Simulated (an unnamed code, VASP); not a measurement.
**SiC (Moissanite 3C) in two plane-wave programs**

Wanted: the spread between two codes on one cell, functional and k mesh. Of the first pair: The structure shown is the end of the unnamed-code relaxation below.

Program: the unnamed code. Level of theory: plane waves, with VASP 6.6.1 beside it; PBE. Results are calculated unless marked as measured.

## Step 1: Set-up

The structure is trigonal, space group R3m (No. 160). The conventional cell has a = 3.159 Å, b = 3.159 Å, c = 7.557 Å, α = 90.00°, β = 90.00°, γ = 120.00°. Nearest to C lie 4 Si at 1.90 to 1.93 Å. Si has 4 C at 1.90 to 1.93 Å nearest. Farther neighbours are not listed.

## Step 2: unnamed code: relaxation, PBE

The unnamed code runs on its PAW soft_1 files.

This run makes the geometry at which the two programs are then compared.

Contents of input.yaml:

```yaml
crystal:
  lattice:
    - [-0.0320438683, 2.2016096349, 2.2016096349]
    - [2.2016096349, -0.0320438683, 2.2016096349]
    - [2.2016096349, 2.2016096349, -0.0320438683]
  atoms:
    - { symbol: C, position: [0.7496489237, 0.7496489237, 0.7496489237] }
    - { symbol: Si, position: [0.0003510763, 0.0003510763, 0.0003510763] }
  conventional_axes: [[-1, 1, 0], [0, -1, 1], [1, 1, 1]]
kpoints:
  mp_grid: { grid: [12, 12, 12] }
hamiltonian:
  xc: pbe
  pseudopotentials: { kind: paw, paw: { folder: soft_1 } }
scf:
  occupations: { method: gaussian, width: 0.02 }
output:
  forces: true
  stress: true
  eigenvalues: true
relax:
  adjacent_minimum: "off"
  f_tol: 0.001
  max_steps: 60
  cell: { stress_tol: 0.01, fix: [a, b, gamma] }
```

Launch:

```console
$ dft run input.yaml --threads 4 --pin off --max-ram 10240MiB --backend cpu --events-out ev --progress --plain --runs-dir out
```

Numbers of over 12 decimals in the logs are rounded to 6 here.

Output:

```text
Engine: dft, aarch64-unknown-linux-gnu
Pseudopotentials: kind: paw
Pseudopotential: C, paw, valence charge 4, recommended cutoff 420 eV (normal), soft_1/C.paw
Pseudopotential: Si, paw, valence charge 4, recommended cutoff 420 eV (normal), soft_1/Si.paw
Functional definition: PBE
  parameter kappa = 0.804
  parameter beta = 0.066725
  exchange = pbe_x(kappa = kappa, mu = beta*pi^2/3)
  correlation = pbe_c(beta = beta)
Crystal: 2 atoms, lattice volume = 21.809 Å³
Basis set: ecut = 420 eV, 411 PW (Γ), exchange–correlation on 48×48×48 points (8 copies of the dense FFT grid, shifted against one another)
Bands: 8, of which v1, the nominal top of the filled ones, is band 4 counted from 1 (3 counted from 0)
Symmetry: 6 space group operations
Space group: R3m (ITA 160), of the structure as read, at distance tolerance 2.8e-5 Å
k-points: 189 of 1728 (time reversal used)
Non-local potential: C, projectors of the file, l = 0: 2, l = 1: 2, l = 2: 1
Non-local potential: Si, projectors of the file, l = 0: 2, l = 1: 2, l = 2: 1
PAW form: soft (Blöchl's): semilocal exchange-correlation on the pseudo side does not see the compensation charge
PAW one-centre angular grid: C, 110 points (default); XC on 64 Gauss nodes
PAW one-centre angular grid: Si, 110 points (default); XC on 64 Gauss nodes
Initial density: superposition of atomic densities (chi_scale 0.1, normalization cell, long waves kept (reshape's long-wave potential 0.00 eV rms))
Initial wavefunctions: pseudopotential atomic-orbital guess
Functional: x = pbe(κ = 0.804, μ = 0.219515), c = pbe(β = 0.066725)
SCF iter   1: F=—  HF=-888.493377 eV  |F-HF|=—  |Δ(HF+E_count)|=         —  Δρ=1.28e-1  dr2=4.53e0  ethr=3.10e-3  ⟨swp⟩=6.1  Hψ=13014  notcnv=0
preconditioner: auto → none  [insulator: Δε(μ)=3.147 eV  Ē_g=14.208 eV  σ=0.020 eV  W_gap=1.00  n_scr=0 (ndim 8)  ℏωp=22.5 eV  f_vac=0.000  D(μ)=0.00/eV (n_scr^D=0)  ε∞_Penn≈3.5]
SCF iter   2: F=—  HF=-887.225516 eV  |F-HF|=—  |Δ(HF+E_count)|=    1.27e0  Δρ=5.01e-2  dr2=3.67e-1  ethr=3.10e-3  ⟨swp⟩=3.0  Hψ=5246  notcnv=0
SCF iter   3: F=—  HF=-887.135774 eV  |F-HF|=—  |Δ(HF+E_count)|=   8.97e-2  Δρ=1.96e-2  dr2=4.42e-2  ethr=3.10e-3  ⟨swp⟩=2.2  Hψ=3103  notcnv=0
SCF iter   4: F=—  HF=-887.133823 eV  |F-HF|=—  |Δ(HF+E_count)|=   1.95e-3  Δρ=1.25e-3  dr2=2.62e-4  ethr=5.53e-4  ⟨swp⟩=2.0  Hψ=2276  notcnv=0
SCF iter   5: F=—  HF=-887.133940 eV  |F-HF|=—  |Δ(HF+E_count)|=   1.17e-4  Δρ=2.47e-4  dr2=4.53e-6  ethr=3.28e-6  ⟨swp⟩=2.3  Hψ=2271  notcnv=0
SCF iter   6: F=—  HF=-887.133951 eV  |F-HF|=—  |Δ(HF+E_count)|=   1.08e-5  Δρ=7.12e-5  dr2=6.03e-7  ethr=5.66e-8  ⟨swp⟩=2.0  Hψ=2267  notcnv=0
SCF iter   7: F=-887.133951 eV  HF=-887.133951 eV  |F-HF|=1.09e-8  |Δ(HF+E_count)|=   1.78e-7  Δρ=1.53e-5  dr2=2.53e-8  ethr=1.25e-9  ⟨swp⟩=5.8  Hψ=7666  notcnv=0
SCF 1 converged in 7 iterations: F = -887.133951 eV  dr2 = 2.53e-8
  greatest PAW one-centre occupation: 0.642 electrons in one spin orbital (limit 2), on the C atom at site 0 (counted from 0), in its partial waves of l = 0
relax step   1: F+E_penalty+E_count = -887.13395053 eV  Δ(F+E_penalty+E_count) = +0.000e0 eV  max|allowed force component| = 3.900e-2 eV/Å  Δτ_max = 0.0000 Å  P = -7.354 GPa  Ω = 21.809 Å³  fix = [a, b, gamma]  reactions: a -10.687, b -10.687 GPa  (7 SCF iters, dr2 threshold 1.00e-7 eV, accepted)
[...]
relax step   2: F+E_penalty+E_count = -887.13421978 eV  Δ(F+E_penalty+E_count) = -2.692e-4 eV  max|allowed force component| = 1.324e-2 eV/Å  Δτ_max = 0.0018 Å  P = -6.978 GPa  Ω = 21.764 Å³  energy of the carried Pulay correction = +3.843e-5 eV  fix = [a, b, gamma]  reactions: a -10.556, b -10.556 GPa  (4 SCF iters, dr2 threshold 2.00e-7 eV, accepted)
[...]
relax step   3: F+E_penalty+E_count = -887.13423040 eV  Δ(F+E_penalty+E_count) = -1.062e-5 eV  max|allowed force component| = 6.891e-3 eV/Å  Δτ_max = 0.0003 Å  P = -6.977 GPa  Ω = 21.763 Å³  energy of the carried Pulay correction = +3.892e-5 eV  fix = [a, b, gamma]  reactions: a -10.541, b -10.541 GPa  (3 SCF iters, dr2 threshold 7.94e-8 eV, accepted)
[...]
relax step   4: F+E_penalty+E_count = -887.13423214 eV  Δ(F+E_penalty+E_count) = -1.744e-6 eV  max|allowed force component| = 9.217e-5 eV/Å  Δτ_max = 0.0003 Å  P = -7.019 GPa  Ω = 21.767 Å³  energy of the carried Pulay correction = +3.527e-5 eV  fix = [a, b, gamma]  reactions: a -10.532, b -10.532 GPa  (3 SCF iters, dr2 threshold 5.62e-8 eV, accepted)
[...]
relax step   5: F+E_penalty+E_count = -887.13419504 eV  Δ(F+E_penalty+E_count) = +3.710e-5 eV  max|allowed force component| = 6.704e-5 eV/Å  Δτ_max = 0.0000 Å  P = -7.023 GPa  Ω = 21.767 Å³  fix = [a, b, gamma]  reactions: a -10.535, b -10.535 GPa  stress off target by 1.72e-3 GPa on what of the cell is left free  SCF on the basis re-selected at this cell (its energy is not comparable with the rows above)  (5 SCF iters)
basis re-selected at this cell: Δ(F+E_penalty+E_count) = +3.710e-5 eV, ΔP = -0.004 GPa vs the last step (what re-selecting the basis moved, of the pressure what is left beyond the Pulay correction that the steps carried, after the strain that the cell walked since its last selection, with what the two solves' SCF thresholds leave and, on support functions, any second-order correction that the steps lacked; it is no m [...]
SCF converged after 5 iterations
Free energy (F): -887.134195 eV
Harris-Foulkes:  -887.134195 eV  (|F-HF|=4.55e-13)
Internal energy: -887.134195 eV  (E = F + TS)
E sigma→0 (E₀):  -887.134195 eV
Fermi energy:    9.614448 eV
--- Per-component energies (eV) ---
  E_band       = 24.721415
  E_kinetic    = 130.707510
  E_local      = -98.678391  (includes V_loc(G=0)·N_el)
  E_nonlocal   = 44.680420
  E_hartree    = 32.352035
  E_xc         = -104.771958
  E_vxc        = -107.529624  (∫ρ·V_xc dr)
  E_paw        = -611.418606  (= ΣΔE_a)
  E_vpaw       = -9.162629  (= ΣTr[D̂ρ^β])
  E_aug_tail   = 0.000055  (compensation charges beyond the density's cutoff)
  E_ewald      = -280.005261
  E_smearing   = -0.000000  (= −TS)
  E_closure    = -0.000000  (closes the sum)
  Σ components = -887.134195   (vs F -887.134195, Δ=0.00e0)
--- Forces (eV/Å), atoms counted from 1 ---
  atom   1  C     -0.00006707    -0.00006707    -0.00006707
  atom   2  Si     0.00006700     0.00006700     0.00006700
  max |Σ_I F_I| component: 7.15e-8 eV/Å
--- Stress (GPa, compression-positive) ---
       -7.022827       3.512276       3.512276
        3.512276      -7.022827       3.512276
        3.512276       3.512276      -7.022827
  P = ⅓ Tr σ = -7.0228 GPa (-70.228 kbar)
--- Band table (eV; the first three rows and the last of 189) ---
  k-point 0: bands = ["-6.1609", "8.7915", "8.7915", "8.9832", "14.3758", "15.6612", "15.6612", "16.2425"]
  k-point 1: bands = ["-6.0322", "8.0720", "8.7038", "8.8707", "14.7128", "15.7955", "15.8317", "16.3611"]
  k-point 2: bands = ["-5.6499", "6.4498", "8.4871", "8.6336", "14.7611", "16.1855", "16.4251", "16.8137"]
  k-point 188: bands = ["-2.6130", "0.6570", "7.6709", "7.6709", "13.5030", "15.6793", "15.6793", "18.5135"]
--- Relaxed structure (4 steps of the walk, 4 accepted, 1 SCFs on fresh bases) ---
  F+E_penalty+E_count = -887.13419504 eV   max|allowed force component| = 6.704e-5 eV/Å   (the final SCF, on the basis selected at the relaxed cell)
  cell:  # Å, volume = 21.7674 Å³
    - [-0.034803, 2.198850, 2.198850]
    - [2.198850, -0.034803, 2.198850]
    - [2.198850, 2.198850, -0.034803]
  atoms:
    - { symbol: C, position: [0.749339, 0.749339, 0.749339] }
    - { symbol: Si, position: [0.000661039, 0.000661039, 0.000661039] }
```

The job ended after 6.2 s (4 threads of Arm Neoverse V1, shared host; peak memory 0.35 GiB).

## Step 3: VASP: single point, PBE, cell relaxed in part, pair 1

The same cell, functional, mesh and smearing now go to VASP, with its own data sets.

Lines of VASP's logs that name or quote its potential files are left out.

Contents of INCAR:

```
SYSTEM = SiC
PREC = Accurate
ENCUT = 600
EDIFF = 1E-06
NELM = 120
ISMEAR = 0
SIGMA = 0.02
LREAL = .FALSE.
ALGO = Normal
GGA = PE
NBANDS = 10
LORBIT = 11
LWAVE = .FALSE.
LCHARG = .FALSE.
ISIF = 2
LASPH = .TRUE.
GGA_COMPAT = .FALSE.
EFERMI = MIDGAP
```

Contents of POSCAR:

```
SiC
1.0
   -0.0348034004      2.1988501028      2.1988501028
    2.1988501028     -0.0348034004      2.1988501028
    2.1988501028      2.1988501028     -0.0348034004
C Si
1 1
Direct
    0.7493389608      0.7493389608      0.7493389608
    0.0006610392      0.0006610392      0.0006610392
```

Contents of KPOINTS:

```
Automatic mesh
0
Gamma
12 12 12
0 0 0
```

Potentials, in the order of the species: C and Si (PBE family, release 64).

Launch:

```console
$ mpirun -np 1 vasp_std
```

Output:

```text
[banner, memory and clock lines left out]
running    1 mpi-ranks, on    1 nodes
 distrk:  each k-point on    1 cores,    1 groups
 distr:  one band on    1 cores,    1 groups

 POSCAR found type information on POSCAR C Si
 POSCAR found :  2 types and       2 ions
 LDA part: xc-table for (Slater+PW92), standard interpolation
 POSCAR, INCAR and KPOINTS ok, starting setup
 FFT: planning ... GRIDC
 FFT: planning ... GRID_SOFT
 FFT: planning ... GRID
 WAVECAR not read
 entering main loop
       N       E                     dE             d eps       ncg     rms          rms(c)
DAV:   1     0.573555944129E+01    0.57356E+01   -0.42868E+03  3852   0.757E+02
DAV:   2    -0.160013434512E+02   -0.21737E+02   -0.20632E+02  4982   0.116E+02
DAV:   3    -0.167504361719E+02   -0.74909E+00   -0.74760E+00  4512   0.192E+01
DAV:   4    -0.167538658272E+02   -0.34297E-02   -0.34292E-02  4336   0.159E+00
DAV:   5    -0.167538832507E+02   -0.17423E-04   -0.17423E-04  4380   0.108E-01    0.830E+00
DAV:   6    -0.150768575584E+02    0.16770E+01   -0.66920E+00  3974   0.122E+01    0.362E+00
DAV:   7    -0.150405596188E+02    0.36298E-01   -0.31447E-01  4540   0.353E+00    0.169E+00
DAV:   8    -0.150331836894E+02    0.73759E-02   -0.19990E-02  3944   0.102E+00    0.166E-01
DAV:   9    -0.150333233819E+02   -0.13969E-03   -0.15948E-03  5128   0.241E-01    0.110E-01
DAV:  10    -0.150334385165E+02   -0.11513E-03   -0.23964E-04  4208   0.102E-01    0.257E-02
DAV:  11    -0.150334421995E+02   -0.36830E-05   -0.44135E-05  4416   0.369E-02    0.652E-03
DAV:  12    -0.150334424851E+02   -0.28558E-06   -0.16859E-06  2460   0.914E-03
   1 F= -.15033442E+02 E0= -.15033442E+02  d E =0.000000E+00
```

OUTCAR, selected parts (step 3):

```text
ion  position               nearest neighbor table
   1  0.749  0.749  0.749-   2 1.90   2 1.93   2 1.93   2 1.93
   2  0.001  0.001  0.001-   1 1.90   1 1.93   1 1.93   1 1.93

  LATTYP: Found a trigonal (rhomboedric) cell.
 ALAT       =     3.1098383922
 COS(alpha) =     0.4841113584

 Subroutine GETGRP returns: Found  6 space group operations
 (whereof  6 operations were pure point group operations)

The static configuration has the point symmetry C_3v.

 Found    189 irreducible k-points:

   k-points           NKPTS =    189   k-points in BZ     NKDIM =    189   number of bands    NBANDS=     10

   dimension x,y,z NGX =    28 NGY =   28 NGZ =   28
   dimension x,y,z NGXF=    56 NGYF=   56 NGZF=   56

   ENCUT  =  600.0 eV  44.10 Ry    6.64 a.u.   6.21  6.21  6.21*2*pi/ulx,y,z

   NELECT =       8.0000    total number of electrons

 k-points in reciprocal lattice and weights: Automatic mesh
   0.00000000  0.00000000  0.00000000       0.001
   0.08333333  0.00000000  0.00000000       0.003
   0.16666667  0.00000000  0.00000000       0.003
   0.25000000  0.00000000  0.00000000       0.003
   0.33333333  0.00000000  0.00000000       0.003
   0.41666667  0.00000000 -0.00000000       0.003
   0.50000000  0.00000000  0.00000000       0.002
   0.08333333  0.08333333 -0.00000000       0.003
   0.16666667  0.08333333 -0.00000000       0.007
[...]
-0.41666667  0.50000000  0.41666667       0.003
   0.50000000  0.50000000  0.50000000       0.001

 average (electrostatic) potential at core
       1 -45.4984       2 -81.0656

 E-fermi :   8.3072

 k-point     1 :       0.0000    0.0000    0.0000
  band No.  band energies     occupation
      1      -7.4640      2.00000
      2       7.4841      2.00000
      3       7.4841      2.00000
      4       7.6772      2.00000
      5      13.0913      0.00000
      6      14.3556      0.00000
      7      14.3556      0.00000
      8      14.9389      0.00000
      9      21.7664      0.00000
    ...

 k-point     2 :       0.0833    0.0000    0.0000
  band No.  band energies     occupation
      1      -7.3351      2.00000
      2       6.7656      2.00000
      3       7.3966      2.00000
      4       7.5648      2.00000
      5      13.4264      0.00000
      6      14.4916      0.00000
      7      14.5267      0.00000
      8      15.0580      0.00000
      9      21.0274      0.00000
    ...

 k-point     3 :       0.1667    0.0000    0.0000
  band No.  band energies     occupation
      1      -6.9527      2.00000
      2       5.1444      2.00000
      3       7.1803      2.00000
      4       7.3281      2.00000
      5      13.4672      0.00000
      6      14.8818      0.00000
      7      15.1231      0.00000
      8      15.5170      0.00000
      9      20.2110      0.00000
    ...

  Total       -0.9736124     -0.9736124     -0.9736124      0.4792365      0.4792365      0.4792365
  in kB      -71.6621957    -71.6621957    -71.6621957     35.2739350     35.2739350     35.2739350
  external PRESSURE =     -71.6621957 kB  Pullay stress =       0.0000000 kB

  energy-cutoff  :      600.00
  volume of cell :       21.77
      direct lattice vectors                 reciprocal lattice vectors
    -0.034803400  2.198850103  2.198850103    -0.222062837  0.225634175  0.225634175
     2.198850103 -0.034803400  2.198850103     0.225634175 -0.222062837  0.225634175
     2.198850103  2.198850103 -0.034803400     0.225634175  0.225634175 -0.222062837

 POSITION                                       TOTAL-FORCE (eV/Angst)
 -----------------------------------------------------------------------------------
      3.26929      3.26929      3.26929         0.000143      0.000143      0.000143
      0.00288      0.00288      0.00288        -0.000143     -0.000143     -0.000143
 -----------------------------------------------------------------------------------
    total drift:                               -0.000119     -0.000119     -0.000119

  FREE ENERGIE OF THE ION-ELECTRON SYSTEM (eV)
  ---------------------------------------------------
  free  energy   TOTEN  =       -15.0334424851 eV

  energy  without entropy=      -15.0334424851  energy(sigma->0) =      -15.03344249

 total charge
# of ion       s       p       d       tot
------------------------------------------
    1        0.831   1.662   0.000   2.493
    2        0.704   0.935   0.000   1.639
--------------------------------------------------
tot          1.535   2.597   0.000   4.132

[... 3 further parts left out ...]
```

The run ends at a pressure of -7.17 GPa, with forces up to 2.5e-4 eV/Å.

## Step 4: Side by side

Known differences besides the potentials themselves: the cutoff is 420 eV in the unnamed code and 600 eV in VASP; the unnamed code's pressure holds a Pulay correction, VASP's none. Total energies have different zeros and are not compared.

Both answers:

| quantity | unnamed code | VASP | difference |
| --- | --- | --- | --- |
| pressure (GPa) | -7.02 | -7.17 | +0.14 |
| gap on the k mesh (eV) | 1.263 | 1.260 | +0.003 |

A gap on the mesh is an upper bound, since the band edges may lie between its points.

## Step 5: unnamed code: relaxation, PBE

This run makes the geometry at which the two programs are then compared. The cell compared in this pair holds 21.28 Å³, against 21.77 Å³ for the pair before.

The structure compared here is the end of the unnamed-code relaxation.

input.yaml, the sections that differ from step 2:

```yaml
crystal:
  lattice:
    - [0.0, 2.2117549394, 2.1898563756]
    - [2.2117549394, 0.0, 2.1898563756]
    - [2.2117549394, 2.2117549394, 0.0]
  atoms:
    - { symbol: C, position: [0.75, 0.75, 0.75] }
    - { symbol: Si, position: [0.0, 0.0, 0.0] }
  conventional_axes: [[-1, 1, 1], [1, -1, 1], [1, 1, -1]]
# kpoints, hamiltonian, scf, output, relax: as in step 2
```

Launch:

```console
$ dft run input.yaml --threads 4 --pin off --max-ram 10240MiB --backend cpu --events-out ev --progress --plain --runs-dir out
```

Output:

```text
[...]
Crystal: 2 atoms, lattice volume = 21.425 Å³
Basis set: ecut = 420 eV, 411 PW (Γ), exchange–correlation on 48×48×48 points (8 copies of the dense FFT grid, shifted against one another)
Bands: 8, of which v1, the nominal top of the filled ones, is band 4 counted from 1 (3 counted from 0)
Symmetry: 8 space group operations
[...]
k-points: 163 of 1728 (time reversal used)
[...]
P = ⅓ Tr σ = -2.7475 GPa (-27.475 kbar)
--- Band table (eV; the first three rows and the last of 163) ---
[...]
--- Relaxed structure (4 steps of the walk, 4 accepted, 2 SCFs on fresh bases) ---
[...]
cell:  # Å, volume = 21.2807 Å³
    - [0, 2.2117549394, 2.175115]
    - [2.2117549394, 0, 2.175115]
    - [2.2117549394, 2.2117549394, 0]
  atoms:
    - { symbol: C, position: [0.75, 0.75, 0.75] }
    - { symbol: Si, position: [0, 0, 0] }
[key lines of the parts left out:]
SCF converged after 5 iterations
Free energy (F): -887.157476 eV
Fermi energy:    9.812785 eV
```

The job ended after 6.1 s (4 threads of Arm Neoverse V1, shared host; peak memory 0.33 GiB).

## Step 6: VASP: single point, PBE, cell relaxed in part, pair 2

The same cell, functional, mesh and smearing now go to VASP, with its own data sets.

INCAR is that of step 3.

Contents of POSCAR:

```
SiC
1.0
    0.0000000000      2.2117549394      2.1751149095
    2.2117549394      0.0000000000      2.1751149095
    2.2117549394      2.2117549394      0.0000000000
C Si
1 1
Direct
    0.7500000000      0.7500000000      0.7500000000
    0.0000000000      0.0000000000      0.0000000000
```

KPOINTS is that of step 3.

Launch:

```console
$ mpirun -np 1 vasp_std
```

Output:

```text
[... set-up lines as in an earlier step ...]
 entering main loop
       N       E                     dE             d eps       ncg     rms          rms(c)
DAV:   1     0.513508325810E+01    0.51351E+01   -0.43279E+03  3380   0.758E+02
DAV:   2    -0.161363379228E+02   -0.21271E+02   -0.20287E+02  4348   0.117E+02
DAV:   3    -0.168311247492E+02   -0.69479E+00   -0.69327E+00  3882   0.182E+01
DAV:   4    -0.168340236994E+02   -0.28990E-02   -0.28987E-02  3734   0.146E+00
[...]
DAV:  10    -0.150567914653E+02   -0.11207E-03   -0.22402E-04  3612   0.990E-02    0.246E-02
DAV:  11    -0.150567938318E+02   -0.23664E-05   -0.41737E-05  3722   0.356E-02    0.596E-03
DAV:  12    -0.150567942460E+02   -0.41424E-06   -0.16182E-06  2132   0.876E-03
   1 F= -.15056794E+02 E0= -.15056794E+02  d E =0.000000E+00
```

OUTCAR, selected parts (step 6):

```text
  Total       -0.5700064     -0.5700064     -0.0209408      0.0000000      0.0000000      0.0000000
  in kB      -42.9145066    -42.9145066     -1.5765886      0.0000000      0.0000000      0.0000000
  external PRESSURE =     -29.1352006 kB  Pullay stress =       0.0000000 kB

 POSITION                                       TOTAL-FORCE (eV/Angst)
 -----------------------------------------------------------------------------------
      3.31763      3.31763      3.26267         0.000000      0.000000      0.000000
      0.00000      0.00000      0.00000        -0.000000     -0.000000     -0.000000
 -----------------------------------------------------------------------------------
    total drift:                                0.000000      0.000000      0.000000

  FREE ENERGIE OF THE ION-ELECTRON SYSTEM (eV)
  ---------------------------------------------------
  free  energy   TOTEN  =       -15.0567942460 eV

  energy  without entropy=      -15.0567942460  energy(sigma->0) =      -15.05679425

[... 3 further parts left out ...]
[key lines of the parts left out:]
E-fermi :   8.4746
```

The run ends at a pressure of -2.91 GPa.

[end of part 1 of 2]

[Lines on the potential files, build, host, timing and source positions are cut from VASP's logs without a mark.]

[Logs are printed without paths, hosts, clocks, repeated set-up lines and the standing remarks that a program may print on its own settings, such as how far it seeks lower states.]

[Hosts, paths, dates, database ids (printed as entryN), source tags and the programs' standing remarks are cut or masked in the printed files.]

[VASP runs that did not converge can be left out without a line of their own.]
